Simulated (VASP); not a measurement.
# ScPd (Pm-3m) in VASP: notebook

ScPd is run at these levels: PBEsol; tasks: single point, relaxation of cell and atoms.

Program: VASP 6.6.1. These are calculated values, not measurements. Logs are shortened: lines on timing, memory, paths and dates and some standing lists are left out, and cuts for length are marked.

**1. The cell of the first run**

The structure is cubic, space group Pm-3m (No. 221). Conventional cell: a = 3.268 Å, b = 3.268 Å, c = 3.268 Å, α = 90.00°, β = 90.00°, γ = 90.00°. Within 3.7 Å of Sc (site symmetry m-3m) lie 8 Pd at 2.83 Å and 6 Sc at 3.27 Å. Within 3.7 Å of Pd (site symmetry m-3m) lie 8 Sc at 2.83 Å and 6 Pd at 3.27 Å.

**2. Single point, PBEsol**

INCAR

```
PREC = Accurate
ENCUT = 500
EDIFF = 1E-6
ISMEAR = 0
SIGMA = 0.1
LREAL = False
LASPH = True
NELM = 120
ALGO = Normal
ISIF = 2
LWAVE = False
LCHARG = False
GGA = PS
NBANDS = 18
GGA_COMPAT = False
```

KPOINTS

```
regular mesh
0
Gamma
  12 12 12
```

POSCAR

```
ScPd
1.0
    3.2676287369      0.0000000000      0.0000000000
    0.0000000000      3.2676287369      0.0000000000
    0.0000000000      0.0000000000      3.2676287369
Sc Pd
1 1
Direct
    0.5000000000      0.5000000000      0.5000000000
    0.0000000000      0.0000000000      0.0000000000
```

Potentials or basis: VASP PAW PBE potentials, release 64 (Sc_sv, Pd).

The run is started by

```bash
cat potpaw_PBE.64/Sc_sv/POTCAR potpaw_PBE.64/Pd/POTCAR > POTCAR
mpirun -np 1 vasp_std > vasp.out
```

OUTCAR:

```text
PREC = Accurate
   ENCUT = 500
   EDIFF = 1E-6
   ISMEAR = 0
   LREAL = False
   LASPH = True
   NELM = 120
   ISIF = 2
   GGA = PS

 ion  position               nearest neighbor table
   1  0.500  0.500  0.500-   2 2.83   2 2.83   2 2.83   2 2.83   2 2.83   2 2.83   2 2.83   2 2.83

   2  0.000  0.000  0.000-   1 2.83   1 2.83   1 2.83   1 2.83   1 2.83   1 2.83   1 2.83   1 2.83

  LATTYP: Found a simple cubic cell.
 ALAT       =     3.2676287369

  Lattice vectors:

 A1 = (   3.2676287369,   0.0000000000,   0.0000000000)
 A2 = (   0.0000000000,   3.2676287369,   0.0000000000)
 A3 = (   0.0000000000,   0.0000000000,   3.2676287369)

Analysis of symmetry for initial positions (statically):
=====================================================================
 Subroutine PRICEL returns:
 Original cell was already a primitive cell.

 Routine SETGRP: Setting up the symmetry group for a
 simple cubic supercell.

 Subroutine GETGRP returns: Found 48 space group operations
 (whereof 48 operations were pure point group operations)
 out of a pool of 48 trial point group operations.

The static configuration has the point symmetry O_h .

Analysis of symmetry for dynamics (positions and initial velocities):
=====================================================================
 Subroutine PRICEL returns:
 Original cell was already a primitive cell.

 Routine SETGRP: Setting up the symmetry group for a
 simple cubic supercell.

 Subroutine GETGRP returns: Found 48 space group operations
 (whereof 48 operations were pure point group operations)
 out of a pool of 48 trial point group operations.

The dynamic configuration has the point symmetry O_h .

 Subroutine INISYM returns: Found 48 space group operations
 (whereof 48 operations are pure point group operations),
 and found     1 'primitive' translations

----------------------------------------------------------------------------------------

                                     Primitive cell

  volume of cell :      34.8898

  direct lattice vectors                    reciprocal lattice vectors
     3.267628737  0.000000000  0.000000000     0.306032319  0.000000000  0.000000000
     0.000000000  3.267628737  0.000000000     0.000000000  0.306032319  0.000000000
     0.000000000  0.000000000  3.267628737     0.000000000  0.000000000  0.306032319

  length of vectors
     3.267628737  3.267628737  3.267628737     0.306032319  0.306032319  0.306032319

[... 79 lines left out ...]
   NELM   =    120;   NELMIN=  2; NELMDL= -5     # of ELM steps
   EDIFF  = 0.1E-05   stopping-criterion for ELM
   LREAL  =      F    real-space projection
   EDIFFG = 0.1E-04   stopping-criterion for IOM
   NSW    =      0    number of steps for IOM
   IBRION =     -1    ionic relax: 0-MD 1-quasi-New 2-CG
   NFREE  =      0    steps in history (QN), initial steepest desc. (CG)
   ISIF   =      2    stress and relaxation
   ISYM   =      2    0-nonsym 1-usesym 2-fastsym
   POTIM  = 0.5000    time-step for ionic-motion
   TEBEG  =    0.0;   TEEND  =   0.0 temperature during run
   PSTRESS=    0.0 pullay stress
   NELECT =      21.0000    total number of electrons
   NUPDOWN=      -1.0000    fix difference up-down
   EMIN   =  10.00;   EMAX   =-10.00  energy-range for DOS
   EFERMI =   0.00;   METHOD = LEGACY
   ISMEAR =     0;   SIGMA  =   0.10  broadening in eV -4-tet -1-fermi 0-gaus
   EFERMI_NEDOS =   21; number of points for ismear=-14 and -15
   IALGO  =     38    algorithm
   IMIX   =      4    mixing-type and parameters
     AMIX     =   0.40;   BMIX     =  1.00
     AMIX_MAG =   1.60;   BMIX_MAG =  1.00
  volume/ion in A,a.u.               =      17.44       117.72
  Fermi-wavevector in a.u.,A,eV,Ry     =   1.382235  2.612045 25.994932  1.910574
  Thomas-Fermi vector in A             =   2.506945
   LORBIT       =      0    0 simple, 1 ext, 2 COOP (PROOUT), +10 PAW based schemes
   GGA     = PS    functional components
   LHFCALC =     F    Hartree Fock is set to
   AEXX    =    0.0000 exact exchange contribution
   IVDW    =     0    specifies the selected vdW correction
   LEPSILON=     F    determine dielectric tensor
   LRPA    =     F    only Hartree local field effects (RPA)
 non-spin polarized calculation
 Gauss-broadening in eV      SIGMA  =   0.10
  energy-cutoff  :      500.00
  volume of cell :       34.89
 maximum number of plane-waves:       912
 NGX is ok and might be reduce to    24
   NGX = 11   NGY = 11   NGZ = 11

 number of electron      21.0000001 magnetization

 Free energy of the ion-electron system (eV)
  ---------------------------------------------------
  ext. energy  EPLUGINS =         0.00000000
  ---------------------------------------------------
  free energy    TOTEN  =       -14.34852433 eV

  energy without entropy =      -14.34155986  energy(sigma->0) =      -14.34504209

 E-fermi :   7.4511     XC(G=0): -11.9388

 val. band max:        7.4489632659   @ k =   0.5000   0.0000   0.0000
 cond. band min:       7.4596283309   @ k =   0.5000   0.4167   0.2500
 fundamental gap:      0.0106650650
 Fermi energy:         7.4511053591

 k-point     1 :       0.0000    0.0000    0.0000
  band No.  band energies     occupation
      1     -42.1487      2.00000
      2     -20.7633      2.00000
      3     -20.7633      2.00000
      4     -20.7633      2.00000
      5       0.5865      2.00000
      6       2.6711      2.00000
[... 481 lines left out ...]
      5       2.7490      2.00000
      6       2.9299      2.00000
[... 10 lines left out ...]
     17      15.5743      0.00000
     18      17.3678      0.00000

 [... further k-points ...]

------------------------ aborting loop because EDIFF is reached ----------------------------------------

  FORCE on cell =-STRESS in cart. coord.  units (eV):
  Direction    XX          YY          ZZ          XY          YZ          ZX
  --------------------------------------------------------------------------------------
  -------------------------------------------------------------------------------------
  Total        0.0463371      0.0463371      0.0463371      0.0000000     -0.0000000      0.0000000
  in kB        2.1278516      2.1278516      2.1278516      0.0000000     -0.0000000      0.0000000
  external PRESSURE =       2.1278516 kB  Pullay stress =       0.0000000 kB

 VOLUME and BASIS-vectors are now :
 -----------------------------------------------------------------------------
  energy-cutoff  :      500.00
  volume of cell :       34.89
      direct lattice vectors                 reciprocal lattice vectors
     3.267628737  0.000000000  0.000000000     0.306032319  0.000000000  0.000000000
     0.000000000  3.267628737  0.000000000     0.000000000  0.306032319  0.000000000
     0.000000000  0.000000000  3.267628737     0.000000000  0.000000000  0.306032319

 POSITION                                       TOTAL-FORCE (eV/Angst)
 -----------------------------------------------------------------------------------
      1.63381      1.63381      1.63381         0.000000      0.000000      0.000000
      0.00000      0.00000      0.00000         0.000000      0.000000      0.000000
 -----------------------------------------------------------------------------------
    total drift:                                0.000000      0.000000     -0.000000

  FREE ENERGIE OF THE ION-ELECTRON SYSTEM (eV)
  ---------------------------------------------------
  free  energy   TOTEN  =       -14.3485243261 eV

  energy  without entropy=      -14.3415598558  energy(sigma->0) =      -14.34504209
```

OSZICAR:

```text
N       E                     dE             d eps       ncg     rms          rms(c)
DAV:   1     0.194779785146E+03    0.19478E+03   -0.99048E+03  3048   0.116E+03
DAV:   2    -0.756918104169E+01   -0.20235E+03   -0.19587E+03  3082   0.363E+02
DAV:   3    -0.156525456357E+02   -0.80834E+01   -0.78397E+01  3792   0.837E+01
DAV:   4    -0.158279822677E+02   -0.17544E+00   -0.17494E+00  4152   0.120E+01
DAV:   5    -0.158326350215E+02   -0.46528E-02   -0.46524E-02  4014   0.168E+00    0.882E+00
DAV:   6    -0.145525590703E+02    0.12801E+01   -0.20262E+00  4132   0.188E+01    0.341E+00
DAV:   7    -0.143758764748E+02    0.17668E+00   -0.74462E-01  4038   0.773E+00    0.106E+00
DAV:   8    -0.143544413859E+02    0.21435E-01   -0.82943E-02  4620   0.271E+00    0.580E-01
DAV:   9    -0.143497006490E+02    0.47407E-02   -0.24600E-02  3742   0.233E+00    0.266E-01
DAV:  10    -0.143486198077E+02    0.10808E-02   -0.70367E-03  3974   0.111E+00    0.636E-02
DAV:  11    -0.143485263701E+02    0.93438E-04   -0.51301E-04  4538   0.288E-01    0.148E-02
DAV:  12    -0.143485243778E+02    0.19922E-05   -0.13541E-05  4526   0.376E-02    0.361E-03
DAV:  13    -0.143485243261E+02    0.51771E-07   -0.27701E-07  1676   0.627E-03
   1 F= -.14348524E+02 E0= -.14345042E+02  d E =-.696447E-02
```

stdout:

```text
POSCAR found type information on POSCAR ScPd
 POSCAR found :  2 types and       2 ions
 scaLAPACK will be used
 -----------------------------------------------------------------------------
|                                                                             |
|                                                                             |
|     You enforced a specific xc type in the INCAR file but a different       |
|     I HOPE YOU KNOW WHAT YOU ARE DOING!                                     |
|                                                                             |
 -----------------------------------------------------------------------------

 LDA part: xc-table for (Slater+PW92), standard interpolation
 POSCAR, INCAR and KPOINTS ok, starting setup
 FFT: planning ... GRIDC
 FFT: planning ... GRID_SOFT
 FFT: planning ... GRID
 WAVECAR not read
 entering main loop
```

Wall time 41 s (1 thread of AMD EPYC (Zen 3), shared host); peak memory 0.15 GiB.

What came out:

```yaml
Free_energy: -14.3485 eV
Pressure: 0.2 GPa
Band_gap_on_the_k_mesh: zero (an odd number of electrons rules out a gap without spin polarisation)
```

Levels at points of the mesh, in eV from the Fermi level:
```csv
k point,band 6,band 7,band 8,band 9,band 10,band 11,band 12,band 13,band 14,band 15
"(0.00, 0.00, 0.00)",-4.78,-4.78,-2.89,-2.89,-2.89,1.18,1.18,3.33,3.33,3.33
"(0.50, 0.00, 0.00)",-4.04,-3.18,-3.18,-3.07,-2.60,-0.70,0.00,1.34,1.34,2.81
"(0.50, 0.50, 0.00)",-4.71,-3.69,-3.69,-1.99,-0.56,0.63,0.63,1.68,3.17,3.17
"(0.50, 0.50, 0.50)",-4.03,-4.03,-1.95,-1.95,-1.17,-1.17,-1.17,3.73,3.73,5.75
```

Caveat: the PAW data sets were made with another functional, which shifts forces and pressure a little.

**3. Relaxation of cell and atoms, PBEsol**

This run uses another cell than the first one, of 17.96 Å³/atom.

INCAR

```
SYSTEM = ScPd
  ALGO = Normal
  EDIFF = 1E-7
  EDIFFG = -0.002
  ENCUT = 500
  GGA = PS
  GGA_COMPAT = .False.
  IBRION = 2
  ISIF = 3
  ISMEAR = 0
  LASPH = .True.
  LCHARG = .False.
  LREAL = .False.
  LWAVE = .False.
  NELM = 120
  NELMIN = 4
  NSW = 100
  PREC = Accurate
  SIGMA = 0.1
```

KPOINTS

```
k-points
0
Gamma
  12 12 12
  0 0 0
```

POSCAR

```
ScPd
1.0
    3.2994663000      0.0000000000      0.0000000000
    0.0000000000      3.2994663000      0.0000000000
    0.0000000000      0.0000000000      3.2994663000
Sc Pd
1 1
Direct
    0.5000000000      0.5000000000      0.5000000000
    0.0000000000      0.0000000000      0.0000000000
```

Potentials or basis: VASP PAW PBE potentials, release 64 (Sc_sv, Pd).

The run is started by

```bash
cat potpaw_PBE.64/Sc_sv/POTCAR potpaw_PBE.64/Pd/POTCAR > POTCAR
mpirun -np 1 vasp_std > vasp.out
```

OUTCAR:

```text
SYSTEM = ScPd
   EDIFF = 1E-7
   EDIFFG = -0.002
   ENCUT = 500
   GGA = PS
   IBRION = 2
   ISIF = 3
   ISMEAR = 0
   LASPH = .True.
   LREAL = .False.
   NELM = 120
   NELMIN = 4
   NSW = 100
   PREC = Accurate

 ion  position               nearest neighbor table
   1  0.500  0.500  0.500-   2 2.86   2 2.86   2 2.86   2 2.86   2 2.86   2 2.86   2 2.86   2 2.86

   2  0.000  0.000  0.000-   1 2.86   1 2.86   1 2.86   1 2.86   1 2.86   1 2.86   1 2.86   1 2.86

  LATTYP: Found a simple cubic cell.
 ALAT       =     3.2994663000

  Lattice vectors:

 A1 = (   3.2994663000,   0.0000000000,   0.0000000000)
 A2 = (   0.0000000000,   3.2994663000,   0.0000000000)
 A3 = (   0.0000000000,   0.0000000000,   3.2994663000)

Analysis of symmetry for initial positions (statically):
=====================================================================
 Subroutine PRICEL returns:
 Original cell was already a primitive cell.

 Routine SETGRP: Setting up the symmetry group for a
 simple cubic supercell.

 Subroutine GETGRP returns: Found 48 space group operations
 (whereof 48 operations were pure point group operations)
 out of a pool of 48 trial point group operations.

The static configuration has the point symmetry O_h .

Analysis of symmetry for dynamics (positions and initial velocities):
=====================================================================
 Subroutine PRICEL returns:
[... 233 lines left out ...]
  ---------------------------------------------------
  ext. energy  EPLUGINS =         0.00000000
  ---------------------------------------------------
  free energy    TOTEN  =       -14.34910385 eV

  energy without entropy =      -14.34213915  energy(sigma->0) =      -14.34562150

 E-fermi :   7.4327     XC(G=0): -11.9301

 val. band max:        7.4042724908   @ k =   0.5000   0.5000   0.1667
 cond. band min:       7.4329493915   @ k =   0.5000   0.0000   0.0000
 fundamental gap:      0.0286769007
 Fermi energy:         7.4327420490

 k-point     1 :       0.0000    0.0000    0.0000
  band No.  band energies     occupation
      1     -42.1714      2.00000
      2     -20.7861      2.00000
      3     -20.7861      2.00000
      4     -20.7861      2.00000
      5       0.5754      2.00000
      6       2.6630      2.00000
      7       2.6630      2.00000
      8       4.5468      2.00000
      9       4.5468      2.00000
     10       4.5468      2.00000
     11       8.6138      0.00000
     12       8.6138      0.00000
     13      10.7573      0.00000
     14      10.7573      0.00000
[... 377 lines left out ...]
      1     -42.1364      2.00000
      2     -20.9757      2.00000
      3     -20.9305      2.00000
      4     -20.7561      2.00000
      5       2.7389      2.00000
      6       2.9201      2.00000
      7       3.8795      2.00000
      8       4.0277      2.00000
      9       4.6611      2.00000
     10       5.8232      2.00000
     11       7.5670      0.05756
     12       8.5712      0.00000
     13       8.8869      0.00000
     14      10.0632      0.00000

 [... further k-points ...]

------------------------ aborting loop because EDIFF is reached ----------------------------------------

  FORCE on cell =-STRESS in cart. coord.  units (eV):
  Direction    XX          YY          ZZ          XY          YZ          ZX
  --------------------------------------------------------------------------------------
  -------------------------------------------------------------------------------------
  Total       -0.0013993     -0.0013993     -0.0013993      0.0000000     -0.0000000      0.0000000
  in kB       -0.0641518     -0.0641518     -0.0641518      0.0000000     -0.0000000      0.0000000
  external PRESSURE =      -0.0641518 kB  Pullay stress =       0.0000000 kB
[... 17 lines left out ...]
  FREE ENERGIE OF THE ION-ELECTRON SYSTEM (eV)
  ---------------------------------------------------
  free  energy   TOTEN  =       -14.3491038531 eV

  energy  without entropy=      -14.3421391512  energy(sigma->0) =      -14.34562150

 reached required accuracy - stopping structural energy minimisation
```

It took 52 s on 1 thread of Intel Xeon 8481C, shared host; peak memory 0.18 GiB.

What came out:

```
Free energy                           : -14.3491 eV
Relaxed volume                        : 17.47 Å³/atom
Relaxed cell                          : a = 3.269 Å, b = 3.269 Å, c = 3.269 Å, α = 90.00°, β = 90.00°, γ = 90.00°
Space group after relaxing (to 0.1 Å) : Pm-3m (No. 221)
Energy gained by relaxing             : 5.0 meV/atom
Ionic steps                           : 3
Pressure after relaxing               : 0.0 GPa
Band gap on the k mesh                : zero (an odd number of electrons rules out a gap without spin polarisation)
```

Step by step:
```tsv
step	energy change (eV)	largest force (eV/Å)	pressure (GPa)	volume (Å³)
1	0.0000	0.0000	-3.21	35.92
2	-0.0014	0.0000	3.29	34.08
3	-0.0101	0.0000	-0.01	34.95
```

Final structure:
```yaml
crystal:
  lattice:
    - [3.26941, 0.00000, 0.00000]
    - [0.00000, 3.26941, 0.00000]
    - [0.00000, 0.00000, 3.26941]
  atoms:
    - { symbol: Sc, position: [0.50000, 0.50000, 0.50000] }
    - { symbol: Pd, position: [0.00000, 0.00000, 0.00000] }
```

Levels at points of the mesh, in eV from the Fermi level:
```
           k point  band 8  band 9  band 10  band 11  band 12  band 13
(0.00, 0.00, 0.00)   -2.89   -2.89    -2.89     1.18     1.18     3.32
(0.50, 0.00, 0.00)   -3.18   -3.07    -2.60    -0.70     0.00     1.34
(0.50, 0.50, 0.00)   -3.69   -1.99    -0.56     0.63     0.63     1.67
(0.50, 0.50, 0.50)   -1.95   -1.95    -1.16    -1.16    -1.16     3.73
```

Caveat: the PAW data sets were made with another functional, which shifts forces and pressure a little.

**4. Single point, PBEsol**

This run uses another cell than the first one, of 17.96 Å³/atom.

INCAR

```
SYSTEM = ScPd
PREC = Accurate ; ENCUT = 500
EDIFF = 1E-6 ; ISMEAR = 0
SIGMA = 0.1 ; LREAL = .FALSE.
LASPH = .TRUE. ; NELM = 120
ALGO = Normal ; ISIF = 2
LWAVE = .FALSE. ; LCHARG = .FALSE.
GGA = PS ; NBANDS = 18
GGA_COMPAT = .FALSE.
```

KPOINTS

```
Automatic mesh
0
G
  6 6 6
  0 0 0
```

POSCAR is that of step 3.

The run is started by

```bash
cat potpaw_PBE.64/Sc_sv/POTCAR potpaw_PBE.64/Pd/POTCAR > POTCAR
mpirun -np 1 vasp_std > vasp.out
```

It took 7.3 s on 1 thread of Intel Xeon 8481C, shared host; peak memory 0.14 GiB.

It converged, with:

```yaml
Free_energy: -14.4011 eV
Pressure: -3.8 GPa
Band_gap_on_the_k_mesh: zero (an odd number of electrons rules out a gap without spin polarisation)
```

Levels at points of the mesh, in eV from the Fermi level:
```csv
k point,band 7,band 8,band 9,band 10,band 11,band 12,band 13,band 14
"(0.00, 0.00, 0.00)",-4.73,-2.94,-2.94,-2.94,1.04,1.04,3.10,3.10
"(0.50, 0.00, 0.00)",-3.22,-3.22,-3.11,-2.67,-0.85,-0.07,1.21,1.21
"(0.50, 0.50, 0.00)",-3.70,-3.70,-2.09,-0.68,0.51,0.51,1.51,2.94
"(0.50, 0.50, 0.50)",-4.05,-2.05,-2.05,-1.20,-1.20,-1.20,3.50,3.50
```

Caveat: the cell stands under tension; the PAW data sets were made with another functional, which shifts forces and pressure a little.

**5. Overview**

```csv
task,cell,k mesh,gap on the mesh (eV),pressure (GPa)
single point,"a = 3.268 Å, 2 atoms",12 × 12 × 12,none,0.2
relaxation of cell and atoms,"relaxed from a = 3.299 Å, 2 atoms",12 × 12 × 12,none,0.0
single point,"a = 3.299 Å, 2 atoms",6 × 6 × 6,none,-3.8
```

Alike in all rows: level PBEsol; potentials or basis VASP PAW PBE potentials, release 64 (Sc_sv, Pd); no spin polarisation; cutoff (eV) 500; smearing gaussian 0.1 eV.

Caveats: the PAW data sets were made with another functional, which shifts forces and pressure a little; the cell stands under tension (at least some runs).

Total energies depend on the potentials used, so only differences within one code and one set of settings carry meaning.

The gap in the log of VASP goes by the Fermi energy; the results here count the filled bands.